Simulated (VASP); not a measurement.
# Li5Mg (Pm) in VASP: a series of runs

The runs below take Li5Mg through single point, with PBEsol.

All numbers are computed with VASP 6.6.1; they aren't measurements. Logs are shortened: lines on timing, memory, paths and dates and some standing lists are left out, and cuts for length are marked.

**1. The cell of the first run**

Symmetry: Pm, No. 6, monoclinic system. Conventional cell: a = 3.049 Å, b = 15.323 Å, c = 3.062 Å, α = 90.00°, β = 119.57°, γ = 90.00°. Within 4.0 Å of Li (site symmetry 1) lie 9 Li at 3.05 to 3.08 Å and 3 Mg at 3.14 to 3.15 Å. Li (site symmetry 1) has 12 Li at 3.05 to 3.11 Å within 4.0 Å. Within 4.0 Å of Li (site symmetry m) lie 12 Li at 3.05 to 3.11 Å. Within 4.0 Å of Mg (site symmetry m) lie 6 Mg at 3.05 to 3.08 Å and 6 Li at 3.14 to 3.15 Å.

**2. Single point, PBEsol**

Contents of INCAR:

```
PREC = Accurate
ENCUT = 520
EDIFF = 1E-6
ISMEAR = -1
SIGMA = 0.15
LREAL = F
LASPH = T
NELM = 100
ALGO = Normal
ISIF = 2
LWAVE = F
LCHARG = T
GGA = PS
LELF = T
LVHAR = T
NBANDS = 18
```

Contents of KPOINTS:

```
Automatic mesh
0
Gamma
  13 13 3
```

Contents of POSCAR:

```
Li5Mg
1.0
    3.0621861000      0.0153109305      0.0000000000
   -1.5178333952      2.6442754848      0.0000000000
    0.0000000000      0.0000000000     15.3228304100
Li Mg
5 1
Direct
    0.6666666667      0.3333333333      0.1697627500
    0.0000000000      0.0000000000      0.3333671700
    0.6666666667      0.3333333333      0.5000000000
    0.0000000000      0.0000000000      0.6666328300
    0.6666666667      0.3333333333      0.8302372500
    0.0000000000      0.0000000000      0.0000000000
```

Potentials or basis: VASP PAW PBE potentials, release 64 (Li_sv, Mg).

Run with:

```console
cat potpaw_PBE.64/Li_sv/POTCAR potpaw_PBE.64/Mg/POTCAR > POTCAR
mpirun -np 1 vasp_std > vasp.out
```

OUTCAR:

```text
PREC = Accurate
   ENCUT = 520
   EDIFF = 1E-6
   ISMEAR = -1
   LREAL = F
   LASPH = T
   NELM = 100
   ISIF = 2
   GGA = PS

 ion  position               nearest neighbor table
   1  0.667  0.333  0.170-
   2  0.000  0.000  0.333-
   3  0.667  0.333  0.500-
   4  0.000  0.000  0.667-
   5  0.667  0.333  0.830-
   6  0.000  0.000  0.000-

  Warning from LATTYP: Monoclinic adjustment (A1->A3, A2->A1, A3->A2)!
  LATTYP: Found a simple monoclinic cell.
 ALAT       =     3.0489360530
 B/A-ratio  =     5.0256319397
 C/A-ratio  =     1.0043583479
 COS(beta)  =    -0.4934813930

  Lattice vectors:

 A1 = (  -1.5178333952,   2.6442754848,   0.0000000000)
 A2 = (   0.0000000000,   0.0000000000,  15.3228304100)
 A3 = (   3.0621861000,   0.0153109305,   0.0000000000)

Analysis of symmetry for initial positions (statically):
=====================================================================
 Subroutine PRICEL returns:
 Original cell was already a primitive cell.

 Routine SETGRP: Setting up the symmetry group for a
 simple monoclinic supercell.

 Subroutine GETGRP returns: Found  2 space group operations
 (whereof  2 operations were pure point group operations)
 out of a pool of  4 trial point group operations.

The static configuration has the point symmetry C_1h.

Analysis of symmetry for dynamics (positions and initial velocities):
=====================================================================
 Subroutine PRICEL returns:
 Original cell was already a primitive cell.

 Routine SETGRP: Setting up the symmetry group for a
 simple monoclinic supercell.

 Subroutine GETGRP returns: Found  2 space group operations
 (whereof  2 operations were pure point group operations)
 out of a pool of  4 trial point group operations.

The dynamic configuration has the point symmetry C_1h.

 Subroutine INISYM returns: Found  2 space group operations
 (whereof  2 operations are pure point group operations),
 and found     1 'primitive' translations

----------------------------------------------------------------------------------------

                                     Primitive cell

  volume of cell :     124.4291

  direct lattice vectors                    reciprocal lattice vectors
     3.062186100  0.015310931  0.000000000     0.325629516  0.186913715  0.000000000
    -1.517833395  2.644275485  0.000000000    -0.001885466  0.377093152  0.000000000
     0.000000000  0.000000000 15.322830410     0.000000000  0.000000000  0.065262094

  length of vectors
     3.062224377  3.048936053 15.322830410     0.375461474  0.377097866  0.065262094

  position of ions in fractional coordinates (direct lattice)
     0.666666667  0.333333333  0.169762750
     0.000000000  0.000000000  0.333367170
     0.666666667  0.333333333  0.500000000
     0.000000000  0.000000000  0.666632830
     0.666666667  0.333333333  0.830237250
     0.000000000  0.000000000  0.000000000

  ion indices of the primitive-cell ions
   primitive index   ion index
                 1           1
                 2           2
                 3           3
                 4           4
                 5           5
                 6           6

----------------------------------------------------------------------------------------

 KPOINTS: Automatic mesh

Automatic generation of k-mesh.
 Grid dimensions read from file:
 generate k-points for:   13   13    3

 Generating k-lattice:

  Cartesian coordinates                     Fractional coordinates (reciprocal lattice)
     0.025048424  0.014377978  0.000000000     0.076923077  0.000000000  0.000000000
    -0.000145036  0.029007166  0.000000000     0.000000000  0.076923077  0.000000000
     0.000000000  0.000000000  0.021754031     0.000000000  0.000000000  0.333333333

  Length of vectors
     0.028881652  0.029007528  0.021754031

  Shift w.r.t. Gamma in fractional coordinates (k-lattice)
     0.000000000  0.000000000  0.000000000

 Subroutine IBZKPT returns following result:
 ===========================================

 Found    170 irreducible k-points:

 Following reciprocal coordinates:
            Coordinates               Weight
  0.000000  0.000000  0.000000      1.000000
  0.076923  0.000000  0.000000      2.000000
  0.153846  0.000000  0.000000      2.000000
  0.230769  0.000000  0.000000      2.000000
  0.307692  0.000000  0.000000      2.000000
  0.384615  0.000000  0.000000      2.000000
[... 16 lines left out ...]
  0.153846  0.153846  0.000000      2.000000
  0.230769  0.153846  0.000000      2.000000
 [... further k-points ...]
   k-points           NKPTS =    170   k-points in BZ     NKDIM =    170   number of bands    NBANDS=     18
   number of dos      NEDOS =    301   number of ions     NIONS =      6
   total plane-waves  NPLWV =  69120
   dimension x,y,z NGX =    24 NGY =   24 NGZ =  120
   dimension x,y,z NGXF=    48 NGYF=   48 NGZF=  240
   ions per type =               5   1
   NGX,Y,Z   is equivalent  to a cutoff of  13.03, 13.09, 13.02 a.u.
   NGXF,Y,Z  is equivalent  to a cutoff of  26.06, 26.17, 26.04 a.u.
 SYSTEM =  unknown system
   PREC   = accura    normal or accurate (medium, high low for compatibility)
   ISTART =      0    job   : 0-new  1-cont  2-samecut
   ICHARG =      2    charge: 1-file 2-atom 10-const
   ISPIN  =      1    spin polarized calculation?
   LNONCOLLINEAR =      F non collinear calculations
   LSORBIT =      F    spin-orbit coupling
   LASPH  =      T    aspherical Exc in radial PAW
   ENCUT  =  520.0 eV  38.22 Ry    6.18 a.u.   5.69  5.67 28.49*2*pi/ulx,y,z
   NELM   =    100;   NELMIN=  2; NELMDL= -5     # of ELM steps
   EDIFF  = 0.1E-05   stopping-criterion for ELM
   LREAL  =      F    real-space projection
   EDIFFG = 0.1E-04   stopping-criterion for IOM
   NSW    =      0    number of steps for IOM
   IBRION =     -1    ionic relax: 0-MD 1-quasi-New 2-CG
   NFREE  =      0    steps in history (QN), initial steepest desc. (CG)
   ISIF   =      2    stress and relaxation
   ISYM   =      2    0-nonsym 1-usesym 2-fastsym
   POTIM  = 0.5000    time-step for ionic-motion
   TEBEG  =    0.0;   TEEND  =   0.0 temperature during run
   PSTRESS=    0.0 pullay stress
   NELECT =      17.0000    total number of electrons
   NUPDOWN=      -1.0000    fix difference up-down
   EMIN   =  10.00;   EMAX   =-10.00  energy-range for DOS
   EFERMI =   0.00;   METHOD = LEGACY
   ISMEAR =    -1;   SIGMA  =   0.15  broadening in eV -4-tet -1-fermi 0-gaus
   EFERMI_NEDOS =   21; number of points for ismear=-14 and -15
   IALGO  =     38    algorithm
   IMIX   =      4    mixing-type and parameters
     AMIX     =   0.40;   BMIX     =  1.00
     AMIX_MAG =   1.60;   BMIX_MAG =  1.00
  volume/ion in A,a.u.               =      20.74       139.95
  Fermi-wavevector in a.u.,A,eV,Ry     =   0.843174  1.593368  9.672957  0.710942
  Thomas-Fermi vector in A             =   1.957999
   LORBIT       =      0    0 simple, 1 ext, 2 COOP (PROOUT), +10 PAW based schemes
   GGA     = PS    functional components
   LHFCALC =     F    Hartree Fock is set to
   AEXX    =    0.0000 exact exchange contribution
   IVDW    =     0    specifies the selected vdW correction
   LEPSILON=     F    determine dielectric tensor
   LRPA    =     F    only Hartree local field effects (RPA)
 non-spin polarized calculation
  energy-cutoff  :      520.00
  volume of cell :      124.43
 maximum number of plane-waves:      3377
   NGX = 11   NGY = 11   NGZ = 57

 number of electron      16.9999974 magnetization

 Free energy of the ion-electron system (eV)
  ---------------------------------------------------
  ext. energy  EPLUGINS =         0.00000000
  ---------------------------------------------------
  free energy    TOTEN  =       -11.69840441 eV

  energy without entropy =      -11.48451004  energy(sigma->0) =      -11.59145722

 E-fermi :   0.9579     XC(G=0):  -7.2954

 val. band max:        0.9569786999   @ k =  -0.3077   0.2308   0.3333
 cond. band min:       0.9617567653   @ k =   0.3077   0.3846   0.0000
 fundamental gap:      0.0047780654
 Fermi energy:         0.9579498337

 k-point     1 :       0.0000    0.0000    0.0000
  band No.  band energies     occupation
      1     -44.9851      2.00000
      2     -44.9534      2.00000
      3     -44.9524      2.00000
      4     -44.8990      2.00000
      5     -44.8989      2.00000
      6      -4.6553      2.00000
[... 10 lines left out ...]
     17      13.1670      0.00000
     18      13.3486      0.00000

 k-point     2 :       0.0769    0.0000    0.0000
  band No.  band energies     occupation
      1     -44.9843      2.00000
      2     -44.9526      2.00000
      3     -44.9517      2.00000
      4     -44.8982      2.00000
      5     -44.8982      2.00000
      6      -4.5339      2.00000
[... 10 lines left out ...]
     17      11.8045      0.00000
     18      12.6657      0.00000

 k-point     3 :       0.1538    0.0000    0.0000
  band No.  band energies     occupation
      1     -44.9823      2.00000
      2     -44.9506      2.00000
      3     -44.9498      2.00000
      4     -44.8963      2.00000
      5     -44.8963      2.00000
      6      -4.1710      2.00000
[... 10 lines left out ...]
     17      10.4549      0.00000
     18      11.0824      0.00000

 k-point     4 :       0.2308    0.0000    0.0000
  band No.  band energies     occupation
      1     -44.9794      2.00000
      2     -44.9478      2.00000
      3     -44.9472      2.00000
      4     -44.8937      2.00000
      5     -44.8937      2.00000
      6      -3.5707      2.00000
[... 375 lines left out ...]
      4     -44.8946      2.00000
      5     -44.8946      2.00000
      6      -3.8080      2.00000
[... 10 lines left out ...]
     17       9.7505      0.00000
     18       9.9131      0.00000

 k-point    23 :       0.1538    0.1538    0.0000
  band No.  band energies     occupation
      1     -44.9778      2.00000
      2     -44.9464      2.00000
      3     -44.9458      2.00000
      4     -44.8923      2.00000
      5     -44.8923      2.00000
      6      -3.2129      2.00000
[... 10 lines left out ...]
     17       8.4161      0.00000
     18       8.4420      0.00000

 k-point    24 :       0.2308    0.1538    0.0000
  band No.  band energies     occupation
      1     -44.9751      2.00000
      2     -44.9437      2.00000
      3     -44.9434      2.00000
      4     -44.8898      2.00000
      5     -44.8897      2.00000
      6      -2.3887      2.00000
[... 10 lines left out ...]
     17       7.2946      0.00000
     18       7.3770      0.00000

 [... further k-points ...]

------------------------ aborting loop because EDIFF is reached ----------------------------------------

  FORCE on cell =-STRESS in cart. coord.  units (eV):
  Direction    XX          YY          ZZ          XY          YZ          ZX
  --------------------------------------------------------------------------------------
  -------------------------------------------------------------------------------------
  Total        0.0430374      0.0476703     -0.4389068     -0.0739998      0.0000000      0.0000000
  in kB        0.5541588      0.6138136     -5.6514637     -0.9528384      0.0000000      0.0000000
  external PRESSURE =      -1.4944971 kB  Pullay stress =       0.0000000 kB

 VOLUME and BASIS-vectors are now :
 -----------------------------------------------------------------------------
  energy-cutoff  :      520.00
  volume of cell :      124.43
      direct lattice vectors                 reciprocal lattice vectors
     3.062186100  0.015310931  0.000000000     0.325629516  0.186913715  0.000000000
    -1.517833395  2.644275485  0.000000000    -0.001885466  0.377093152  0.000000000
     0.000000000  0.000000000 15.322830410     0.000000000  0.000000000  0.065262094

 POSITION                                       TOTAL-FORCE (eV/Angst)
 -----------------------------------------------------------------------------------
      1.53551      0.89163      2.60125        -0.007475     -0.000033     -0.061165
      0.00000      0.00000      5.10813         0.004282      0.000043      0.019353
      1.53551      0.89163      7.66142        -0.003992     -0.000034      0.000000
      0.00000      0.00000     10.21470         0.004282      0.000043     -0.019353
      1.53551      0.89163     12.72158        -0.007475     -0.000033      0.061165
      0.00000      0.00000      0.00000         0.010378      0.000014      0.000000
 -----------------------------------------------------------------------------------
    total drift:                               -0.000101      0.000025     -0.000000

  FREE ENERGIE OF THE ION-ELECTRON SYSTEM (eV)
  ---------------------------------------------------
  free  energy   TOTEN  =       -11.6984044124 eV

  energy  without entropy=      -11.4845100360  energy(sigma->0) =      -11.59145722
```

Wall time 2.3 min (1 thread of Intel Xeon 6975P-C (Granite Rapids), shared host); peak memory 0.48 GiB.

What came out:

| Quantity | Value |
| --- | --- |
| Free energy | -11.6984 eV |
| Largest force | 0.062 eV/Å |
| Band gap on the k mesh | zero (an odd number of electrons rules out a gap without spin polarisation) |

Forces on the atoms (eV/Å):
```
Li  -0.007  0.000 -0.061
Li   0.004  0.000  0.019
Li  -0.004  0.000  0.000
Li   0.004  0.000 -0.019
Li  -0.007  0.000  0.061
Mg   0.010  0.000  0.000
```

Caveat: the cutoff is under 1.25 times the usual one of these potentials, so pressure, stress and relaxed cells hold a basis-set (Pulay) error; the PAW data sets were made with another functional, which shifts forces and pressure a little.

[end of part 1 of 2]

The gap in the log of VASP goes by the Fermi energy; the results here count the filled bands.